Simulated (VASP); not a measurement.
# Tl4W in VASP: single point with PBEsol

Aim: the single point of Tl4W with PBEsol.

Program: VASP 6.6.1. These are calculated values, not measurements. Logs are shortened: lines on timing, memory, paths and dates and some standing lists are left out, and cuts for length are marked.

**1. The cell of the first run**

The cell holds a slab with vacuum, 5 atoms: a = 3.502 Å, b = 3.502 Å, c = 27.091 Å, α = 90.00°, β = 90.00°, γ = 120.00°.

**2. Single point, PBEsol, collinear spin**

Contents of INCAR:

```
  PREC = Accurate
  ENCUT = 520
  EDIFF = 1E-6
  ISMEAR = 0
  SIGMA = 0.1
  LREAL = False
  LASPH = True
  NELM = 150
  ALGO = Normal
  ISIF = 2
  LWAVE = False
  LCHARG = True
  ISPIN = 2
  MAGMOM = 0 0 0 0 4
  LORBIT = 11
  LMAXMIX = 4
  LDIPOL = True
  IDIPOL = 3
  DIPOL = 0.5 0.5 0.513
  GGA = PS
  LELF = True
  LVHAR = True
  LVACPOTAV = True
  NBANDS = 45
```

Contents of KPOINTS:

```
Automatic mesh
0
Gamma
  9 9 1
```

Contents of POSCAR:

```
Tl4W
1.0
    3.5018736974      0.0000000000      0.0000000000
   -1.7509368487      3.0327115828      0.0000000000
    0.0000000000      0.0000000000     27.0910023929
Tl W
4 1
Direct
    0.6666666667      0.3333333333      0.3137573087
    0.3333333333      0.6666666667      0.4133106865
    0.6666666667      0.3333333333      0.5124445550
    0.3333333333      0.6666666667      0.6113972788
    0.3333333333      0.6666666667      0.7121413465
```

Potentials or basis: VASP PAW PBE potentials, release 64 (Tl_d, W_sv).

On the command line:

```console
$ cat potpaw_PBE.64/Tl_d/POTCAR potpaw_PBE.64/W_sv/POTCAR > POTCAR
$ mpirun -np 1 vasp_std > vasp.out
```

OUTCAR:

```text
PREC = Accurate
   ENCUT = 520
   EDIFF = 1E-6
   ISMEAR = 0
   LREAL = False
   LASPH = True
   NELM = 150
   ISIF = 2
   ISPIN = 2
   LORBIT = 11
   GGA = PS

 ion  position               nearest neighbor table
   1  0.667  0.333  0.314-   2 3.37   2 3.37   2 3.37
   2  0.333  0.667  0.413-   3 3.36   3 3.36   3 3.36   1 3.37   1 3.37   1 3.37
   3  0.667  0.333  0.512-   4 3.36   4 3.36   4 3.36   2 3.36   2 3.36   2 3.36
   4  0.333  0.667  0.611-   5 2.73   3 3.36   3 3.36   3 3.36
   5  0.333  0.667  0.712-   4 2.73

  LATTYP: Found a hexagonal cell.
 ALAT       =     3.5018736974
 C/A-ratio  =     7.7361449138

  Lattice vectors:

 A1 = (   3.5018736974,   0.0000000000,   0.0000000000)
 A2 = (  -1.7509368487,   3.0327115828,   0.0000000000)
 A3 = (   0.0000000000,   0.0000000000,  27.0910023929)

Analysis of symmetry for initial positions (statically):
=====================================================================
 Subroutine PRICEL returns:
 Original cell was already a primitive cell.

 Routine SETGRP: Setting up the symmetry group for a
 hexagonal supercell.

 Subroutine GETGRP returns: Found  6 space group operations
 (whereof  6 operations were pure point group operations)
 out of a pool of 24 trial point group operations.

The static configuration has the point symmetry C_3v.

Analysis of symmetry for dynamics (positions and initial velocities):
=====================================================================
 Subroutine PRICEL returns:
 Original cell was already a primitive cell.

 Routine SETGRP: Setting up the symmetry group for a
 hexagonal supercell.

 Subroutine GETGRP returns: Found  6 space group operations
 (whereof  6 operations were pure point group operations)
 out of a pool of 24 trial point group operations.

The dynamic configuration has the point symmetry C_3v.

Analysis of structural, dynamic, and magnetic symmetry:
=====================================================================
 Subroutine PRICEL returns:
 Original cell was already a primitive cell.

 Routine SETGRP: Setting up the symmetry group for a
 hexagonal supercell.

 Subroutine GETGRP returns: Found  6 space group operations
 (whereof  6 operations were pure point group operations)
 out of a pool of 24 trial point group operations.

The overall configuration has the point symmetry C_3v.

 Subroutine INISYM returns: Found  6 space group operations
 (whereof  6 operations are pure point group operations),
 and found     1 'primitive' translations

----------------------------------------------------------------------------------------

                                     Primitive cell

  volume of cell :     287.7111

  direct lattice vectors                    reciprocal lattice vectors
     3.501873697  0.000000000  0.000000000     0.285561413  0.164868958  0.000000000
    -1.750936849  3.032711583  0.000000000     0.000000000  0.329737917  0.000000000
     0.000000000  0.000000000 27.091002393     0.000000000  0.000000000  0.036912625

  length of vectors
     3.501873697  3.501873697 27.091002393     0.329737917  0.329737917  0.036912625

  position of ions in fractional coordinates (direct lattice)
     0.666666667  0.333333333  0.313757309
     0.333333333  0.666666667  0.413310686
     0.666666667  0.333333333  0.512444555
     0.333333333  0.666666667  0.611397279
     0.333333333  0.666666667  0.712141346

  ion indices of the primitive-cell ions
   primitive index   ion index
                 1           1
                 2           2
                 3           3
                 4           4
                 5           5

----------------------------------------------------------------------------------------

 KPOINTS: Automatic mesh

Automatic generation of k-mesh.
 Grid dimensions read from file:
 generate k-points for:    9    9    1

 Generating k-lattice:

  Cartesian coordinates                     Fractional coordinates (reciprocal lattice)
[... 26 lines left out ...]
  0.222222  0.222222  0.000000      6.000000
  0.333333  0.222222  0.000000     12.000000
  0.333333  0.333333  0.000000      2.000000
   k-points           NKPTS =     12   k-points in BZ     NKDIM =     12   number of bands    NBANDS=     45
   number of dos      NEDOS =    301   number of ions     NIONS =      5
   total plane-waves  NPLWV = 164640
   dimension x,y,z NGX =    28 NGY =   28 NGZ =  210
   dimension x,y,z NGXF=    56 NGYF=   56 NGZF=  420
   ions per type =               4   1
   NGX,Y,Z   is equivalent  to a cutoff of  13.29, 13.29, 12.89 a.u.
   NGXF,Y,Z  is equivalent  to a cutoff of  26.59, 26.59, 25.77 a.u.
 SYSTEM =  unknown system
   PREC   = accura    normal or accurate (medium, high low for compatibility)
   ISTART =      0    job   : 0-new  1-cont  2-samecut
   ICHARG =      2    charge: 1-file 2-atom 10-const
   ISPIN  =      2    spin polarized calculation?
   LNONCOLLINEAR =      F non collinear calculations
   LSORBIT =      F    spin-orbit coupling
   LASPH  =      T    aspherical Exc in radial PAW
   ENCUT  =  520.0 eV  38.22 Ry    6.18 a.u.   6.51  6.51 50.37*2*pi/ulx,y,z
   NELM   =    150;   NELMIN=  2; NELMDL= -5     # of ELM steps
   EDIFF  = 0.1E-05   stopping-criterion for ELM
   LREAL  =      F    real-space projection
   EDIFFG = 0.1E-04   stopping-criterion for IOM
   NSW    =      0    number of steps for IOM
   IBRION =     -1    ionic relax: 0-MD 1-quasi-New 2-CG
   NFREE  =      0    steps in history (QN), initial steepest desc. (CG)
   ISIF   =      2    stress and relaxation
   ISYM   =      2    0-nonsym 1-usesym 2-fastsym
   POTIM  = 0.5000    time-step for ionic-motion
   TEBEG  =    0.0;   TEEND  =   0.0 temperature during run
   PSTRESS=    0.0 pullay stress
   NELECT =      66.0000    total number of electrons
   NUPDOWN=      -1.0000    fix difference up-down
   EMIN   =  10.00;   EMAX   =-10.00  energy-range for DOS
   EFERMI =   0.00;   METHOD = LEGACY
   ISMEAR =     0;   SIGMA  =   0.10  broadening in eV -4-tet -1-fermi 0-gaus
   EFERMI_NEDOS =   21; number of points for ismear=-14 and -15
   IALGO  =     38    algorithm
   IMIX   =      4    mixing-type and parameters
     AMIX     =   0.40;   BMIX     =  1.00
     AMIX_MAG =   1.60;   BMIX_MAG =  1.00
  volume/ion in A,a.u.               =      57.54       388.31
  Fermi-wavevector in a.u.,A,eV,Ry     =   1.002160  1.893809 13.664679  1.004326
  Thomas-Fermi vector in A             =   2.134630
   LORBIT       =     11    0 simple, 1 ext, 2 COOP (PROOUT), +10 PAW based schemes
   GGA     = PS    functional components
   LHFCALC =     F    Hartree Fock is set to
   AEXX    =    0.0000 exact exchange contribution
   IVDW    =     0    specifies the selected vdW correction
   LEPSILON=     F    determine dielectric tensor
   LRPA    =     F    only Hartree local field effects (RPA)
 spin polarized calculation
 Gauss-broadening in eV      SIGMA  =   0.10
  energy-cutoff  :      520.00
  volume of cell :      287.71
 maximum number of plane-waves:      7817
 NGX is ok and might be reduce to    28
   NGX = 13   NGY = 13   NGZ =101

 dipolmoment           0.000000      0.000000     -0.005420 electrons x Angstroem

 number of electron      65.9999997 magnetization       2.8308091

 dipolmoment           0.000000      0.000000      0.034541 electrons x Angstroem

 Free energy of the ion-electron system (eV)
  ---------------------------------------------------
  ext. energy  EPLUGINS =         0.00000000
  ---------------------------------------------------
  free energy    TOTEN  =       -18.05004403 eV

  energy without entropy =      -18.01979742  energy(sigma->0) =      -18.03492072

 E-fermi :   1.0506     XC(G=0):  -5.6925

 val. band max:        1.0467630714   @ k =   0.1111   0.1111   0.0000
 cond. band min:       1.0533482556   @ k =   0.3333   0.3333   0.0000
 fundamental gap:      0.0065851842
 Fermi energy:         1.0505837218

 spin component 1

 k-point     1 :       0.0000    0.0000    0.0000
  band No.  band energies     occupation
      1     -73.6598      1.00000
      2     -38.0206      1.00000
      3     -37.8228      1.00000
      4     -37.8228      1.00000
      5     -10.7212      1.00000
      6     -10.6561      1.00000
[... 565 lines left out ...]
     44       5.0095      0.00000
     45       5.9753      0.00000
 Fermi energy:         1.0505837218

 spin component 2

 k-point     1 :       0.0000    0.0000    0.0000
  band No.  band energies     occupation
      1     -72.7506      1.00000
      2     -36.6910      1.00000
      3     -36.6910      1.00000
      4     -36.6108      1.00000
      5     -10.7170      1.00000
      6     -10.6386      1.00000
[... 565 lines left out ...]
     44       5.6807      0.00000
     45       6.7507      0.00000

------------------------ aborting loop because EDIFF is reached ----------------------------------------

  FORCE on cell =-STRESS in cart. coord.  units (eV):
  Direction    XX          YY          ZZ          XY          YZ          ZX
  --------------------------------------------------------------------------------------
  -------------------------------------------------------------------------------------
  Total       -7.1294740     -7.1294740      0.0434349     -0.0000000      0.0000000     -0.0000000
  in kB      -39.7019107    -39.7019107      0.2418759     -0.0000000      0.0000000     -0.0000000
  external PRESSURE =     -26.3873152 kB  Pullay stress =       0.0000000 kB

 VOLUME and BASIS-vectors are now :
 -----------------------------------------------------------------------------
  energy-cutoff  :      520.00
  volume of cell :      287.71
      direct lattice vectors                 reciprocal lattice vectors
     3.501873697  0.000000000  0.000000000     0.285561413  0.164868958  0.000000000
    -1.750936849  3.032711583  0.000000000     0.000000000  0.329737917  0.000000000
     0.000000000  0.000000000 27.091002393     0.000000000  0.000000000  0.036912625

 POSITION                                       TOTAL-FORCE (eV/Angst)
 -----------------------------------------------------------------------------------
      1.75094      1.01090      8.50000        -0.000000     -0.000000     -0.035906
     -0.00000      2.02181     11.19700        -0.000000     -0.000000      0.038594
      1.75094      1.01090     13.88264        -0.000000     -0.000000     -0.008712
     -0.00000      2.02181     16.56337        -0.000000     -0.000000      0.002697
     -0.00000      2.02181     19.29262         0.000000      0.000000      0.003327
 -----------------------------------------------------------------------------------
    total drift:                                0.000000     -0.000000     -0.000550

  FREE ENERGIE OF THE ION-ELECTRON SYSTEM (eV)
  ---------------------------------------------------
  free  energy   TOTEN  =       -18.0500440268 eV

  energy  without entropy=      -18.0197974191  energy(sigma->0) =      -18.03492072

 vacuum level on the upper side and lower side of the slab         5.283         4.694

 total charge

# of ion       s       p       d       tot
------------------------------------------
    1        1.193   0.345   9.637  11.176
    2        1.159   0.408   9.635  11.202
    3        1.173   0.392   9.638  11.203
    4        1.155   0.456   9.637  11.248
    5        2.358   6.044   3.160  11.562
--------------------------------------------------
tot          7.037   7.646  41.708  56.391

 magnetization (x)

# of ion       s       p       d       tot
------------------------------------------
    1       -0.001   0.008  -0.000   0.007
    2       -0.002   0.007   0.000   0.006
    3        0.011  -0.017   0.003  -0.003
    4       -0.005   0.014   0.015   0.025
    5        0.052   0.032   1.924   2.008
--------------------------------------------------
tot          0.055   0.045   1.943   2.042
```

Wall time 32 min (1 thread of Intel Xeon 8259CL, shared host); peak memory 0.67 GiB.

Results:

```yaml
Free_energy: -18.0500 eV
Largest_force: 0.039 eV/Å
Net_moment: 2.83 μB per cell
Site_moments: Tl +0.01, -0.00, +0.03 (each value once); W +2.01 μB
Valence_electrons_inside_the_program's_atomic_spheres: Tl 11.18, 11.20, 11.25 (each value once); W 11.56
```

Forces in eV/Å, atoms in the order of the input:
```
Tl   0.000  0.000 -0.036
Tl   0.000  0.000  0.039
Tl   0.000  0.000 -0.009
Tl   0.000  0.000  0.003
W    0.000  0.000  0.003
```

Caveat: the PAW data sets were made with another functional, which shifts forces and pressure a little; spin-orbit coupling is left out, which moves the levels of the heavy elements.
